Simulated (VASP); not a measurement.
# Sr2Ir (Fm-3m) in VASP: notebook

Runs on Sr2Ir. Level: PBEsol. Tasks: single point.

Everything below comes from runs of VASP 6.6.1. Logs are shortened: lines on timing, memory, paths and dates and some standing lists are left out, and cuts for length are marked.

## (1) The cell of the first run

It takes space group Fm-3m (No. 225, cubic). Conventional cell: a = 7.026 Å, b = 7.026 Å, c = 7.026 Å, α = 90.00°, β = 90.00°, γ = 90.00°. Within 4.0 Å of Sr (site symmetry -43m) lie 4 Ir at 3.04 Å and 6 Sr at 3.51 Å. Within 4.0 Å of Ir (site symmetry m-3m) lie 8 Sr at 3.04 Å.

## (2) Single point, PBEsol

INCAR

```
ALGO = Normal ; EDIFF = 1E-6
ENCUT = 520 ; GGA = PS
ISIF = 2 ; ISMEAR = -1
LASPH = True ; LCHARG = False
LREAL = False ; LWAVE = False
NBANDS = 22 ; NELM = 100
PREC = Accurate ; SIGMA = 0.1
```

KPOINTS

```
k-points
0
Gamma
  6 6 6
```

POSCAR

```
Sr2Ir
1.0
    0.0000000000      3.5132145357      3.5132145357
    3.5132145357      0.0000000000      3.5132145357
    3.5132145357      3.5132145357      0.0000000000
Sr Ir
2 1
Direct
    0.7500000000      0.7500000000      0.7500000000
    0.2500000000      0.2500000000      0.2500000000
    0.0000000000      0.0000000000      0.0000000000
```

Potentials or basis: VASP PAW PBE potentials, release 64 (Sr_sv, Ir).

Launch:

```sh
$ cat potpaw_PBE.64/Sr_sv/POTCAR potpaw_PBE.64/Ir/POTCAR > POTCAR
$ mpirun -np 1 vasp_std > vasp.out
```

OUTCAR:

```text
EDIFF = 1E-6
   ENCUT = 520
   GGA = PS
   ISIF = 2
   ISMEAR = -1
   LASPH = True
   LREAL = False
   NELM = 100
   PREC = Accurate

 ion  position               nearest neighbor table
   1  0.750  0.750  0.750-   3 3.04   3 3.04   3 3.04   3 3.04   2 3.51   2 3.51   2 3.51   2 3.51
                             2 3.51   2 3.51
   2  0.250  0.250  0.250-   3 3.04   3 3.04   3 3.04   3 3.04   1 3.51   1 3.51   1 3.51   1 3.51
                             1 3.51   1 3.51
   3  0.000  0.000  0.000-   1 3.04   1 3.04   1 3.04   1 3.04   2 3.04   2 3.04   2 3.04   2 3.04

  LATTYP: Found a face centered cubic cell.
 ALAT       =     7.0264290714

  Lattice vectors:

 A1 = (   0.0000000000,   3.5132145357,   3.5132145357)
 A2 = (   3.5132145357,   0.0000000000,   3.5132145357)
 A3 = (   3.5132145357,   3.5132145357,   0.0000000000)

Analysis of symmetry for initial positions (statically):
=====================================================================
 Subroutine PRICEL returns:
 Original cell was already a primitive cell.

 Routine SETGRP: Setting up the symmetry group for a
 face centered cubic supercell.

 Subroutine GETGRP returns: Found 48 space group operations
 (whereof 48 operations were pure point group operations)
 out of a pool of 48 trial point group operations.

The static configuration has the point symmetry O_h .

Analysis of symmetry for dynamics (positions and initial velocities):
=====================================================================
 Subroutine PRICEL returns:
 Original cell was already a primitive cell.

 Routine SETGRP: Setting up the symmetry group for a
 face centered cubic supercell.

 Subroutine GETGRP returns: Found 48 space group operations
 (whereof 48 operations were pure point group operations)
 out of a pool of 48 trial point group operations.

The dynamic configuration has the point symmetry O_h .

 Subroutine INISYM returns: Found 48 space group operations
 (whereof 48 operations are pure point group operations),
 and found     1 'primitive' translations

----------------------------------------------------------------------------------------

                                     Primitive cell

  volume of cell :      86.7249

  direct lattice vectors                    reciprocal lattice vectors
[... 75 lines left out ...]
   LNONCOLLINEAR =      F non collinear calculations
   LSORBIT =      F    spin-orbit coupling
   LASPH  =      T    aspherical Exc in radial PAW
   ENCUT  =  520.0 eV  38.22 Ry    6.18 a.u.   9.24  9.24  9.24*2*pi/ulx,y,z
   NELM   =    100;   NELMIN=  2; NELMDL= -5     # of ELM steps
   EDIFF  = 0.1E-05   stopping-criterion for ELM
   LREAL  =      F    real-space projection
   EDIFFG = 0.1E-04   stopping-criterion for IOM
   NSW    =      0    number of steps for IOM
   IBRION =     -1    ionic relax: 0-MD 1-quasi-New 2-CG
   NFREE  =      0    steps in history (QN), initial steepest desc. (CG)
   ISIF   =      2    stress and relaxation
   ISYM   =      2    0-nonsym 1-usesym 2-fastsym
   POTIM  = 0.5000    time-step for ionic-motion
   TEBEG  =    0.0;   TEEND  =   0.0 temperature during run
   PSTRESS=    0.0 pullay stress
   NELECT =      29.0000    total number of electrons
   NUPDOWN=      -1.0000    fix difference up-down
   EMIN   =  10.00;   EMAX   =-10.00  energy-range for DOS
   EFERMI =   0.00;   METHOD = LEGACY
   ISMEAR =    -1;   SIGMA  =   0.10  broadening in eV -4-tet -1-fermi 0-gaus
   EFERMI_NEDOS =   21; number of points for ismear=-14 and -15
   IALGO  =     38    algorithm
   IMIX   =      4    mixing-type and parameters
     AMIX     =   0.40;   BMIX     =  1.00
     AMIX_MAG =   1.60;   BMIX_MAG =  1.00
  volume/ion in A,a.u.               =      28.91       195.08
  Fermi-wavevector in a.u.,A,eV,Ry     =   1.136300  2.147295 17.567524  1.291177
  Thomas-Fermi vector in A             =   2.273005
   LORBIT       =      0    0 simple, 1 ext, 2 COOP (PROOUT), +10 PAW based schemes
   GGA     = PS    functional components
   LHFCALC =     F    Hartree Fock is set to
   AEXX    =    0.0000 exact exchange contribution
   IVDW    =     0    specifies the selected vdW correction
   LEPSILON=     F    determine dielectric tensor
   LRPA    =     F    only Hartree local field effects (RPA)
 non-spin polarized calculation
  energy-cutoff  :      520.00
  volume of cell :       86.72
 maximum number of plane-waves:      2357
 NGX is ok and might be reduce to    40
   NGX = 19   NGY = 19   NGZ = 19

 number of electron      29.0000002 magnetization

 Free energy of the ion-electron system (eV)
  ---------------------------------------------------
  ext. energy  EPLUGINS =         0.00000000
  ---------------------------------------------------
  free energy    TOTEN  =       -13.57396193 eV

  energy without entropy =      -13.49434327  energy(sigma->0) =      -13.53415260

 E-fermi :   3.1563     XC(G=0):  -9.6388

 val. band max:        3.0498029403   @ k =   0.3333   0.1667   0.0000
 cond. band min:       3.1740410165   @ k =   0.1667   0.1667   0.0000
 fundamental gap:      0.1242380762
 Fermi energy:         3.1563091432

 k-point     1 :       0.0000    0.0000    0.0000
  band No.  band energies     occupation
      1     -31.6513      2.00000
      2     -31.4749      2.00000
      3     -13.9741      2.00000
      4     -13.9741      2.00000
      5     -13.9741      2.00000
      6     -13.4416      2.00000
[... 389 lines left out ...]
     21       7.9497      0.00000
     22       8.1272      0.00000

------------------------ aborting loop because EDIFF is reached ----------------------------------------

  FORCE on cell =-STRESS in cart. coord.  units (eV):
  Direction    XX          YY          ZZ          XY          YZ          ZX
  --------------------------------------------------------------------------------------
  -------------------------------------------------------------------------------------
  Total        1.2410211      1.2410211      1.2410211      0.0000000      0.0000000     -0.0000000
  in kB       22.9269203     22.9269203     22.9269203      0.0000000      0.0000000     -0.0000000
  external PRESSURE =      22.9269203 kB  Pullay stress =       0.0000000 kB

 VOLUME and BASIS-vectors are now :
 -----------------------------------------------------------------------------
  energy-cutoff  :      520.00
  volume of cell :       86.72
      direct lattice vectors                 reciprocal lattice vectors
     0.000000000  3.513214536  3.513214536    -0.142319803  0.142319803  0.142319803
     3.513214536  0.000000000  3.513214536     0.142319803 -0.142319803  0.142319803
     3.513214536  3.513214536  0.000000000     0.142319803  0.142319803 -0.142319803

 POSITION                                       TOTAL-FORCE (eV/Angst)
 -----------------------------------------------------------------------------------
      5.26982      5.26982      5.26982         0.000000      0.000000     -0.000000
      1.75661      1.75661      1.75661        -0.000000     -0.000000      0.000000
      0.00000      0.00000      0.00000         0.000000      0.000000      0.000000
 -----------------------------------------------------------------------------------
    total drift:                               -0.000000     -0.000000      0.000000

  FREE ENERGIE OF THE ION-ELECTRON SYSTEM (eV)
  ---------------------------------------------------
  free  energy   TOTEN  =       -13.5739619274 eV

  energy  without entropy=      -13.4943432742  energy(sigma->0) =      -13.53415260
```

Run time: 1.7 min. Hardware: 1 thread of AMD EPYC, shared host; peak memory 0.21 GiB.

What came out:

* Free energy: -13.5740 eV
* Pressure: 2.3 GPa
* Band gap on the k mesh: zero (an odd number of electrons rules out a gap without spin polarisation)

Levels at points of the mesh, in eV from the Fermi level:
```
           k point  band 11  band 12  band 13  band 14  band 15  band 16  band 17  band 18
(0.00, 0.00, 0.00)    -1.86    -1.06    -1.06    -1.06     0.57     0.57     0.57     3.39
(0.50, 0.00, 0.00)    -1.52    -1.52    -1.27    -1.27    -0.68     1.97     1.97     3.78
(0.50, 0.50, 0.00)    -1.64    -1.32    -1.32    -1.08    -0.82     2.22     2.23     3.18
```

Caveat: the PAW data sets were made with another functional, which shifts forces and pressure a little; spin-orbit coupling is left out, which moves the levels of the heavy elements.

## (3) Single point, PBEsol

This run uses another cell than the first one, of 29.75 Å³/atom.

INCAR

```
  PREC = Accurate
  ENCUT = 520
  EDIFF = 1E-6
  ISMEAR = -1
  SIGMA = 0.1
  LREAL = F
  LASPH = T
  NELM = 80
  ALGO = Normal
  ISIF = 2
  LWAVE = F
  LCHARG = T
  GGA = PS
  LELF = T
  LVHAR = T
  NBANDS = 22
```

KPOINTS

```
Automatic mesh
0
Gamma
  6 6 6
```

POSCAR

```
Sr2Ir
1.0
    0.0000000000      3.5468358565      3.5468358565
    3.5468358565      0.0000000000      3.5468358565
    3.5468358565      3.5468358565      0.0000000000
Sr Ir
2 1
Direct
    0.7500000000      0.7500000000      0.7500000000
    0.2500000000      0.2500000000      0.2500000000
    0.0000000000      0.0000000000      0.0000000000
```

Potentials or basis: VASP PAW PBE potentials, release 64 (Sr_sv, Ir).

Launch:

```sh
$ cat potpaw_PBE.64/Sr_sv/POTCAR potpaw_PBE.64/Ir/POTCAR > POTCAR
$ mpirun -np 1 vasp_std > vasp.out
```

Wall time 2.2 min (1 thread of AMD EPYC, shared host); peak memory 0.21 GiB.

It converged, with:

```yaml
Free_energy: -13.5992 eV
Pressure: 0.9 GPa
Band_gap_on_the_k_mesh: zero (an odd number of electrons rules out a gap without spin polarisation)
```

Levels at points of the mesh, in eV from the Fermi level:
| k point | band 11 | band 12 | band 13 | band 14 | band 15 | band 16 | band 17 | band 18 |
| --- | --- | --- | --- | --- | --- | --- | --- | --- |
| (0.00, 0.00, 0.00) | -1.76 | -1.03 | -1.03 | -1.03 | 0.62 | 0.62 | 0.62 | 3.35 |
| (0.50, 0.00, 0.00) | -1.43 | -1.43 | -1.22 | -1.22 | -0.69 | 1.95 | 1.95 | 3.72 |
| (0.50, 0.50, 0.00) | -1.63 | -1.26 | -1.26 | -1.01 | -0.82 | 2.19 | 2.25 | 3.07 |

Caveat: the PAW data sets were made with another functional, which shifts forces and pressure a little; spin-orbit coupling is left out, which moves the levels of the heavy elements.

## (4) Single point, PBEsol

This run uses another cell than the first one, of 30.58 Å³/atom.

INCAR

```
SYSTEM = Sr2Ir
PREC = Accurate ; ENCUT = 520
EDIFF = 1E-6 ; ISMEAR = -1
SIGMA = 0.1 ; LREAL = .FALSE.
LASPH = .TRUE. ; NELM = 100
ALGO = Normal ; ISIF = 2
LWAVE = .FALSE. ; LCHARG = .FALSE.
GGA = PS ; NBANDS = 22
```

KPOINTS

```
Automatic mesh
0
G
  6 6 6
  0 0 0
```

POSCAR

```
Sr2Ir
1.0
    0.0000000000      3.5798315731      3.5798315731
    3.5798315731      0.0000000000      3.5798315731
    3.5798315731      3.5798315731      0.0000000000
Sr Ir
2 1
Direct
    0.7500000000      0.7500000000      0.7500000000
    0.2500000000      0.2500000000      0.2500000000
    0.0000000000      0.0000000000      0.0000000000
```

Launch:

```sh
$ cat potpaw_PBE.64/Sr_sv/POTCAR potpaw_PBE.64/Ir/POTCAR > POTCAR
$ mpirun -np 1 vasp_std > vasp.out
```

It took 2.1 min on 1 thread of AMD EPYC, shared host; peak memory 0.21 GiB.

The run converged. Its results:

```
Free energy            : -13.6041 eV
Pressure               : -0.3 GPa
Band gap on the k mesh : zero (an odd number of electrons rules out a gap without spin polarisation)
```

Levels at points of the mesh, in eV from the Fermi level:
```
           k point  band 12  band 13  band 14  band 15  band 16  band 17
(0.00, 0.00, 0.00)    -0.99    -0.99    -0.99     0.67     0.67     0.67
(0.50, 0.00, 0.00)    -1.35    -1.17    -1.17    -0.69     1.93     1.93
(0.50, 0.50, 0.00)    -1.19    -1.19    -0.95    -0.82     2.16     2.28
```

Caveat: the PAW data sets were made with another functional, which shifts forces and pressure a little; spin-orbit coupling is left out, which moves the levels of the heavy elements.

## (5) Single point, PBEsol

This run uses another cell than the first one, of 31.42 Å³/atom.

INCAR

```
  ALGO = Normal
  EDIFF = 1E-7
  ENCUT = 520
  GGA = PS
  ISIF = 2
  ISMEAR = -1
  LASPH = T
  LCHARG = F
  LREAL = F
  LWAVE = F
  NBANDS = 22
  NELM = 80
  PREC = Accurate
  SIGMA = 0.1
```

KPOINTS

```
k-points
0
Gamma
  6 6 6
```

POSCAR

```
Sr2Ir
1.0
    0.0000000000      3.6122300000      3.6122300000
    3.6122300000      0.0000000000      3.6122300000
    3.6122300000      3.6122300000      0.0000000000
Sr Ir
2 1
Direct
    0.7500000000      0.7500000000      0.7500000000
    0.2500000000      0.2500000000      0.2500000000
    0.0000000000      0.0000000000      0.0000000000
```

Launch:

```sh
$ cat potpaw_PBE.64/Sr_sv/POTCAR potpaw_PBE.64/Ir/POTCAR > POTCAR
$ mpirun -np 1 vasp_std > vasp.out
```

Wall time 2.8 min (1 thread of AMD EPYC, shared host); peak memory 0.21 GiB.

Results (log left out):

```yaml
Free_energy: -13.5912 eV
Pressure: -1.4 GPa
Band_gap_on_the_k_mesh: zero (an odd number of electrons rules out a gap without spin polarisation)
```

Levels at points of the mesh, in eV from the Fermi level:
| k point | band 10 | band 11 | band 12 | band 13 | band 14 | band 15 | band 16 | band 17 | band 18 | band 19 |
| --- | --- | --- | --- | --- | --- | --- | --- | --- | --- | --- |
| (0.00, 0.00, 0.00) | -1.57 | -1.57 | -0.96 | -0.96 | -0.96 | 0.71 | 0.71 | 0.71 | 3.26 | 3.26 |
| (0.50, 0.00, 0.00) | -1.34 | -1.28 | -1.28 | -1.12 | -1.12 | -0.70 | 1.91 | 1.91 | 3.62 | 3.97 |
| (0.50, 0.50, 0.00) | -1.71 | -1.58 | -1.14 | -1.14 | -0.89 | -0.81 | 2.13 | 2.29 | 2.88 | 2.88 |

Caveat: the PAW data sets were made with another functional, which shifts forces and pressure a little; spin-orbit coupling is left out, which moves the levels of the heavy elements.

## (6) Single point, PBEsol

This run uses another cell than the first one, of 32.26 Å³/atom.

INCAR

```
PREC     = Accurate       # precision mode
ENCUT    = 520            # plane-wave cutoff, eV
EDIFF    = 1E-6           # SCF threshold, eV
ISMEAR   = -1             # smearing method
SIGMA    = 0.1            # smearing width, eV
LREAL    = False          # projectors in reciprocal space
LASPH    = True           # aspherical terms in the spheres
NELM     = 60             # most SCF steps
ALGO     = Normal         # electronic algorithm
ISIF     = 2              # what is computed and relaxed
LWAVE    = False          # write WAVECAR
LCHARG   = False          # write CHGCAR
GGA      = PS             # functional
NBANDS   = 22             # bands
```

KPOINTS

```
Automatic mesh
0
Gamma
  6 6 6
```

POSCAR

```
Sr2Ir
1.0
    0.0000000000      3.6440574549      3.6440574549
    3.6440574549      0.0000000000      3.6440574549
    3.6440574549      3.6440574549      0.0000000000
Sr Ir
2 1
Direct
    0.7500000000      0.7500000000      0.7500000000
    0.2500000000      0.2500000000      0.2500000000
    0.0000000000      0.0000000000      0.0000000000
```

Potentials or basis: VASP PAW PBE potentials, release 64 (Sr_sv, Ir).

Launch:

```sh
$ cat potpaw_PBE.64/Sr_sv/POTCAR potpaw_PBE.64/Ir/POTCAR > POTCAR
$ mpirun -np 1 vasp_std > vasp.out
```

It took 2.4 min on 1 thread of AMD EPYC, shared host; peak memory 0.21 GiB.

Results (log left out):

| Property | Result |
| --- | --- |
| Free energy | -13.5629 eV |
| Pressure | -2.3 GPa |
| Band gap on the k mesh | zero (an odd number of electrons rules out a gap without spin polarisation) |

Levels at points of the mesh, in eV from the Fermi level:
| k point | band 10 | band 11 | band 12 | band 13 | band 14 | band 15 | band 16 | band 17 | band 18 | band 19 |
| --- | --- | --- | --- | --- | --- | --- | --- | --- | --- | --- |
| (0.00, 0.00, 0.00) | -1.49 | -1.49 | -0.93 | -0.93 | -0.93 | 0.75 | 0.75 | 0.75 | 3.22 | 3.22 |
| (0.50, 0.00, 0.00) | -1.29 | -1.22 | -1.22 | -1.07 | -1.07 | -0.70 | 1.89 | 1.89 | 3.58 | 3.90 |
| (0.50, 0.50, 0.00) | -1.65 | -1.55 | -1.08 | -1.08 | -0.84 | -0.81 | 2.10 | 2.31 | 2.79 | 2.79 |

Caveat: the PAW data sets were made with another functional, which shifts forces and pressure a little; spin-orbit coupling is left out, which moves the levels of the heavy elements.

## (7) The runs side by side

```csv
cell,gap on the mesh (eV),pressure (GPa)
"a = 4.968 Å, angles 60.0°, 3 atoms",none,2.3
"a = 5.016 Å, angles 60.0°, 3 atoms",none,0.9
"a = 5.063 Å, angles 60.0°, 3 atoms",none,-0.3
"a = 5.108 Å, angles 60.0°, 3 atoms",none,-1.4
"a = 5.153 Å, angles 60.0°, 3 atoms",none,-2.3
```

Alike in all rows: task single point; level PBEsol; potentials or basis VASP PAW PBE potentials, release 64 (Sr_sv, Ir); no spin polarisation; k mesh 6 × 6 × 6; cutoff (eV) 520; smearing fermi-dirac 0.1 eV.

Caveats: the PAW data sets were made with another functional, which shifts forces and pressure a little; spin-orbit coupling is left out, which moves the levels of the heavy elements.

Absolute energies hang on the potentials; compare differences alone.

The gap in the log of VASP goes by the Fermi energy; the results here count the filled bands.